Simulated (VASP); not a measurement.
# CaPb (P4/mmm) in VASP: a series of runs

One crystal, CaPb, is run at these levels: PBEsol; tasks: single point.

Everything below comes from runs of VASP 6.6.1. Logs are shortened: lines on timing, memory, paths and dates and some standing lists are left out, and cuts for length are marked.

**1. The structure**

It takes space group P4/mmm (No. 123, tetragonal). The conventional cell has a = 3.418 Å, b = 3.418 Å, c = 4.434 Å, α = 90.00°, β = 90.00°, γ = 90.00°. Ca (site symmetry 4/mmm) is surrounded by 8 Pb at 3.28 Å and 4 Ca at 3.42 Å. Around Pb (site symmetry 4/mmm) lie 8 Ca at 3.28 Å and 4 Pb at 3.42 Å.

The cell comes from a database or a generator and needn't be the stable form of this composition.

**2. Single point, PBEsol**

INCAR reads:

```
  ALGO = Normal
  EDIFF = 1E-7
  ENCUT = 520
  GGA = PS
  ISIF = 2
  ISMEAR = 0
  LASPH = T
  LCHARG = F
  LREAL = F
  LWAVE = F
  NBANDS = 19
  NELM = 80
  PREC = Accurate
  SIGMA = 0.02
```

KPOINTS reads:

```
k-points
0
Gamma
  8 8 6
```

POSCAR reads:

```
CaPb
1.0
    3.4178539438      0.0000000000      0.0000000000
    0.0000000000      3.4178539438      0.0000000000
    0.0000000000      0.0000000000      4.4344686606
Ca Pb
1 1
Direct
    0.0000000000      0.0000000000      0.0000000000
    0.5000000000      0.5000000000      0.5000000000
```

Potentials or basis: VASP PAW PBE potentials, release 64 (Ca_sv, Pb_d).

Started as:

```
cat potpaw_PBE.64/Ca_sv/POTCAR potpaw_PBE.64/Pb_d/POTCAR > POTCAR
mpirun -np 1 vasp_std > vasp.out
```

OUTCAR:

```text
EDIFF = 1E-7
   ENCUT = 520
   GGA = PS
   ISIF = 2
   ISMEAR = 0
   LASPH = T
   LREAL = F
   NELM = 80
   PREC = Accurate

 ion  position               nearest neighbor table
   1  0.000  0.000  0.000-   2 3.28   2 3.28   2 3.28   2 3.28   2 3.28   2 3.28   2 3.28   2 3.28

   2  0.500  0.500  0.500-   1 3.28   1 3.28   1 3.28   1 3.28   1 3.28   1 3.28   1 3.28   1 3.28

  LATTYP: Found a simple tetragonal cell.
 ALAT       =     3.4178539438
 C/A-ratio  =     1.2974424108

  Lattice vectors:

 A1 = (   3.4178539438,   0.0000000000,   0.0000000000)
 A2 = (   0.0000000000,   3.4178539438,   0.0000000000)
 A3 = (   0.0000000000,   0.0000000000,   4.4344686606)

Analysis of symmetry for initial positions (statically):
=====================================================================
 Subroutine PRICEL returns:
 Original cell was already a primitive cell.

 Routine SETGRP: Setting up the symmetry group for a
 simple tetragonal supercell.

 Subroutine GETGRP returns: Found 16 space group operations
 (whereof 16 operations were pure point group operations)
 out of a pool of 16 trial point group operations.

The static configuration has the point symmetry D_4h.

Analysis of symmetry for dynamics (positions and initial velocities):
=====================================================================
 Subroutine PRICEL returns:
 Original cell was already a primitive cell.

 Routine SETGRP: Setting up the symmetry group for a
 simple tetragonal supercell.

 Subroutine GETGRP returns: Found 16 space group operations
 (whereof 16 operations were pure point group operations)
 out of a pool of 16 trial point group operations.

The dynamic configuration has the point symmetry D_4h.

 Subroutine INISYM returns: Found 16 space group operations
 (whereof 16 operations are pure point group operations),
 and found     1 'primitive' translations

----------------------------------------------------------------------------------------

                                     Primitive cell

  volume of cell :      51.8022

  direct lattice vectors                    reciprocal lattice vectors
     3.417853944  0.000000000  0.000000000     0.292581256  0.000000000  0.000000000
     0.000000000  3.417853944  0.000000000     0.000000000  0.292581256  0.000000000
     0.000000000  0.000000000  4.434468661     0.000000000  0.000000000  0.225506160

  length of vectors
     3.417853944  3.417853944  4.434468661     0.292581256  0.292581256  0.225506160

  position of ions in fractional coordinates (direct lattice)
     0.000000000  0.000000000  0.000000000
     0.500000000  0.500000000  0.500000000

  ion indices of the primitive-cell ions
   primitive index   ion index
                 1           1
                 2           2

----------------------------------------------------------------------------------------

 KPOINTS: k-points

Automatic generation of k-mesh.
 Grid dimensions read from file:
 generate k-points for:    8    8    6

 Generating k-lattice:

  Cartesian coordinates                     Fractional coordinates (reciprocal lattice)
     0.036572657  0.000000000  0.000000000     0.125000000  0.000000000  0.000000000
     0.000000000  0.036572657  0.000000000     0.000000000  0.125000000  0.000000000
     0.000000000  0.000000000  0.037584360     0.000000000  0.000000000  0.166666667

  Length of vectors
     0.036572657  0.036572657  0.037584360

  Shift w.r.t. Gamma in fractional coordinates (k-lattice)
     0.000000000  0.000000000  0.000000000

 Subroutine IBZKPT returns following result:
 ===========================================

 Found     60 irreducible k-points:

 Following reciprocal coordinates:
            Coordinates               Weight
  0.000000  0.000000  0.000000      1.000000
  0.125000  0.000000  0.000000      4.000000
  0.250000  0.000000  0.000000      4.000000
  0.375000  0.000000  0.000000      4.000000
  0.500000  0.000000  0.000000      2.000000
  0.125000  0.125000  0.000000      4.000000
[... 16 lines left out ...]
  0.375000  0.125000  0.166667     16.000000
  0.500000  0.125000  0.166667      8.000000
 [... further k-points ...]
   k-points           NKPTS =     60   k-points in BZ     NKDIM =     60   number of bands    NBANDS=     19
   number of dos      NEDOS =    301   number of ions     NIONS =      2
   total plane-waves  NPLWV =  28224
   dimension x,y,z NGX =    28 NGY =   28 NGZ =   36
   dimension x,y,z NGXF=    56 NGYF=   56 NGZF=   72
   ions per type =               1   1
   NGX,Y,Z   is equivalent  to a cutoff of  13.62, 13.62, 13.50 a.u.
   NGXF,Y,Z  is equivalent  to a cutoff of  27.24, 27.24, 26.99 a.u.
 SYSTEM =  unknown system
   PREC   = accura    normal or accurate (medium, high low for compatibility)
   ISTART =      0    job   : 0-new  1-cont  2-samecut
   ICHARG =      2    charge: 1-file 2-atom 10-const
   ISPIN  =      1    spin polarized calculation?
   LNONCOLLINEAR =      F non collinear calculations
   LSORBIT =      F    spin-orbit coupling
   LASPH  =      T    aspherical Exc in radial PAW
   ENCUT  =  520.0 eV  38.22 Ry    6.18 a.u.   6.35  6.35  8.25*2*pi/ulx,y,z
   NELM   =     80;   NELMIN=  2; NELMDL= -5     # of ELM steps
   EDIFF  = 0.1E-06   stopping-criterion for ELM
   LREAL  =      F    real-space projection
   EDIFFG = 0.1E-05   stopping-criterion for IOM
   NSW    =      0    number of steps for IOM
   IBRION =     -1    ionic relax: 0-MD 1-quasi-New 2-CG
   NFREE  =      0    steps in history (QN), initial steepest desc. (CG)
   ISIF   =      2    stress and relaxation
   ISYM   =      2    0-nonsym 1-usesym 2-fastsym
   POTIM  = 0.5000    time-step for ionic-motion
   TEBEG  =    0.0;   TEEND  =   0.0 temperature during run
   PSTRESS=    0.0 pullay stress
   NELECT =      24.0000    total number of electrons
   NUPDOWN=      -1.0000    fix difference up-down
   EMIN   =  10.00;   EMAX   =-10.00  energy-range for DOS
   EFERMI =   0.00;   METHOD = LEGACY
   ISMEAR =     0;   SIGMA  =   0.02  broadening in eV -4-tet -1-fermi 0-gaus
   EFERMI_NEDOS =   21; number of points for ismear=-14 and -15
   IALGO  =     38    algorithm
   IMIX   =      4    mixing-type and parameters
     AMIX     =   0.40;   BMIX     =  1.00
     AMIX_MAG =   1.60;   BMIX_MAG =  1.00
  volume/ion in A,a.u.               =      25.90       174.79
  Fermi-wavevector in a.u.,A,eV,Ry     =   1.266764  2.393837 21.833147  1.604691
  Thomas-Fermi vector in A             =   2.399948
   LORBIT       =      0    0 simple, 1 ext, 2 COOP (PROOUT), +10 PAW based schemes
   GGA     = PS    functional components
   LHFCALC =     F    Hartree Fock is set to
   AEXX    =    0.0000 exact exchange contribution
   IVDW    =     0    specifies the selected vdW correction
   LEPSILON=     F    determine dielectric tensor
   LRPA    =     F    only Hartree local field effects (RPA)
 non-spin polarized calculation
 Gauss-broadening in eV      SIGMA  =   0.02
  energy-cutoff  :      520.00
  volume of cell :       51.80
 maximum number of plane-waves:      1412
 NGX is ok and might be reduce to    28
   NGX = 13   NGY = 13   NGZ = 17

 number of electron      23.9999996 magnetization

 Free energy of the ion-electron system (eV)
  ---------------------------------------------------
  ext. energy  EPLUGINS =         0.00000000
  ---------------------------------------------------
  free energy    TOTEN  =        -7.20274271 eV

  energy without entropy =       -7.20236560  energy(sigma->0) =       -7.20255415

 E-fermi :   6.4728     XC(G=0): -10.3027

 val. band max:        6.4585786749   @ k =   0.3750   0.2500   0.0000
 cond. band min:       6.4760326690   @ k =   0.2500   0.2500   0.3333
 fundamental gap:      0.0174539941
 Fermi energy:         6.4727913388

 k-point     1 :       0.0000    0.0000    0.0000
  band No.  band energies     occupation
      1     -34.5876      2.00000
      2     -15.6972      2.00000
      3     -15.6009      2.00000
      4     -15.6009      2.00000
      5     -10.4014      2.00000
      6     -10.1931      2.00000
[... 11 lines left out ...]
     18      11.1702      0.00000
     19      11.3523      0.00000

 k-point     2 :       0.1250    0.0000    0.0000
  band No.  band energies     occupation
      1     -34.5834      2.00000
      2     -15.6931      2.00000
      3     -15.6494      2.00000
      4     -15.5972      2.00000
      5     -10.3696      2.00000
      6     -10.1738      2.00000
[... 11 lines left out ...]
     18      11.6923      0.00000
     19      12.2481      0.00000

 k-point     3 :       0.2500    0.0000    0.0000
  band No.  band energies     occupation
      1     -34.5734      2.00000
      2     -15.7645      2.00000
      3     -15.6833      2.00000
      4     -15.5882      2.00000
      5     -10.3130      2.00000
      6     -10.1193      2.00000
[... 11 lines left out ...]
     18      12.5129      0.00000
     19      12.6810      0.00000

 k-point     4 :       0.3750    0.0000    0.0000
  band No.  band energies     occupation
      1     -34.5632      2.00000
      2     -15.8768      2.00000
      3     -15.6734      2.00000
      4     -15.5792      2.00000
      5     -10.2799      2.00000
      6     -10.1527      2.00000
[... 11 lines left out ...]
     18      12.5153      0.00000
     19      13.6018      0.00000

 k-point     5 :       0.5000    0.0000    0.0000
  band No.  band energies     occupation
      1     -34.5590      2.00000
      2     -15.9225      2.00000
      3     -15.6693      2.00000
      4     -15.5755      2.00000
      5     -10.2702      2.00000
      6     -10.1663      2.00000
[... 11 lines left out ...]
     18      12.6746      0.00000
     19      13.6586      0.00000
[... 334 lines left out ...]
      2     -15.6991      2.00000
      3     -15.6482      2.00000
      4     -15.6412      2.00000
      5     -10.3325      2.00000
      6     -10.1517      2.00000
[... 11 lines left out ...]
     18      11.3862      0.00000
     19      13.9577      0.00000

 k-point    22 :       0.2500    0.1250    0.1667
  band No.  band energies     occupation
      1     -34.5690      2.00000
      2     -15.7572      2.00000
      3     -15.6855      2.00000
      4     -15.6336      2.00000
      5     -10.2651      2.00000
      6     -10.1291      2.00000
[... 11 lines left out ...]
     18      11.7294      0.00000
     19      14.1391      0.00000

 k-point    23 :       0.3750    0.1250    0.1667
  band No.  band energies     occupation
      1     -34.5590      2.00000
      2     -15.8663      2.00000
      3     -15.6726      2.00000
      4     -15.6226      2.00000
      5     -10.2286      2.00000
      6     -10.1702      2.00000
[... 11 lines left out ...]
     18      12.4059      0.00000
     19      13.7073      0.00000

 k-point    24 :       0.5000    0.1250    0.1667
  band No.  band energies     occupation
      1     -34.5549      2.00000
      2     -15.9109      2.00000
      3     -15.6673      2.00000
      4     -15.6180      2.00000
      5     -10.2190      2.00000
      6     -10.1872      2.00000
[... 11 lines left out ...]
     18      12.8778      0.00000
     19      12.9413      0.00000

 [... further k-points ...]

------------------------ aborting loop because EDIFF is reached ----------------------------------------

  FORCE on cell =-STRESS in cart. coord.  units (eV):
  Direction    XX          YY          ZZ          XY          YZ          ZX
  --------------------------------------------------------------------------------------
  -------------------------------------------------------------------------------------
  Total        1.3877029      1.3877029      1.6552372      0.0000000     -0.0000000     -0.0000000
  in kB       42.9198784     42.9198784     51.1943725      0.0000000     -0.0000000     -0.0000000
  external PRESSURE =      45.6780431 kB  Pullay stress =       0.0000000 kB

 VOLUME and BASIS-vectors are now :
 -----------------------------------------------------------------------------
  energy-cutoff  :      520.00
  volume of cell :       51.80
      direct lattice vectors                 reciprocal lattice vectors
     3.417853944  0.000000000  0.000000000     0.292581256  0.000000000  0.000000000
     0.000000000  3.417853944  0.000000000     0.000000000  0.292581256  0.000000000
     0.000000000  0.000000000  4.434468661     0.000000000  0.000000000  0.225506160

 POSITION                                       TOTAL-FORCE (eV/Angst)
 -----------------------------------------------------------------------------------
      0.00000      0.00000      0.00000         0.000000      0.000000      0.000000
      1.70893      1.70893      2.21723         0.000000      0.000000      0.000000
 -----------------------------------------------------------------------------------
    total drift:                                0.000000      0.000000      0.000000

  FREE ENERGIE OF THE ION-ELECTRON SYSTEM (eV)
  ---------------------------------------------------
  free  energy   TOTEN  =        -7.2027427109 eV

  energy  without entropy=       -7.2023655972  energy(sigma->0) =       -7.20255415
```

Run time: 40 s. Hardware: 1 thread of Intel Xeon Platinum 8488C (Sapphire Rapids), shared host; peak memory 0.21 GiB.

What came out:

- Free energy: -7.2027 eV
- Pressure: 4.6 GPa
- Band gap on the k mesh: none (metal or under the smearing width)

Caveat: the PAW data sets were made with another functional, which shifts forces and pressure a little. The run has no spin-orbit coupling, so splittings on Pb are missing.

**3. Single point, PBEsol**

This run uses another cell than the first one, of 27.08 Å³/atom, 1.045 times its volume.

INCAR reads:

```
SYSTEM = CaPb
ALGO     = Normal         ! electronic algorithm
EDIFF    = 1E-7           ! SCF threshold, eV
ENCUT    = 520            ! plane-wave cutoff, eV
GGA      = PS             ! functional
ISIF     = 2              ! what is computed and relaxed
ISMEAR   = 0              ! smearing method
LASPH    = .TRUE.         ! aspherical terms in the spheres
LCHARG   = .FALSE.        ! write CHGCAR
LREAL    = .FALSE.        ! projectors in reciprocal space
LWAVE    = .FALSE.        ! write WAVECAR
NBANDS   = 19             ! bands
NELM     = 60             ! most SCF steps
PREC     = Accurate       ! precision mode
SIGMA    = 0.02           ! smearing width, eV
```

KPOINTS reads:

```
k-points
0
G
  8 8 6
  0 0 0
```

POSCAR reads:

```
CaPb
1.0
    3.4688742111      0.0000000000      0.0000000000
    0.0000000000      3.4688742111      0.0000000000
    0.0000000000      0.0000000000      4.5006645192
Ca Pb
1 1
Direct
    0.0000000000      0.0000000000      0.0000000000
    0.5000000000      0.5000000000      0.5000000000
```

Potentials or basis: VASP PAW PBE potentials, release 64 (Ca_sv, Pb_d).

Started as:

```
cat potpaw_PBE.64/Ca_sv/POTCAR potpaw_PBE.64/Pb_d/POTCAR > POTCAR
mpirun -np 1 vasp_std > vasp.out
```

Run time: 44 s. Hardware: 1 thread of Intel Xeon Platinum 8488C (Sapphire Rapids), shared host; peak memory 0.21 GiB.

It converged, with:

| Property | Result |
| --- | --- |
| Free energy | -7.2536 eV |
| Pressure | 2.3 GPa |
| Band gap on the k mesh | none (metal or under the smearing width) |

Stress tensor (GPa, compression positive):
```
2.23 0.00 0.00
0.00 2.23 0.00
0.00 0.00 2.33
```

Levels at points of the mesh, in eV from the Fermi level:
| k point | band 9 | band 10 | band 11 | band 12 | band 13 | band 14 | band 15 | band 16 |
| --- | --- | --- | --- | --- | --- | --- | --- | --- |
| (0.00, 0.00, 0.00) | -16.49 | -10.38 | -0.67 | -0.05 | 1.12 | 3.62 | 3.62 | 4.00 |
| (0.50, 0.00, 0.00) | -16.41 | -8.36 | -4.19 | -0.79 | 1.35 | 2.47 | 3.93 | 4.12 |
| (0.50, 0.50, 0.00) | -16.34 | -6.94 | -1.91 | -1.91 | 1.19 | 2.15 | 2.17 | 2.17 |
| (0.00, 0.00, 0.50) | -16.49 | -9.68 | -4.45 | 1.17 | 2.08 | 2.08 | 2.86 | 4.70 |
| (0.50, 0.00, 0.50) | -16.40 | -8.28 | -3.08 | -1.91 | 0.23 | 3.33 | 3.69 | 3.90 |
| (0.50, 0.50, 0.50) | -16.34 | -6.35 | -2.38 | -2.38 | -1.90 | 3.46 | 3.70 | 3.70 |

Caveat: the PAW data sets were made with another functional, which shifts forces and pressure a little.

[end of part 1 of 2]
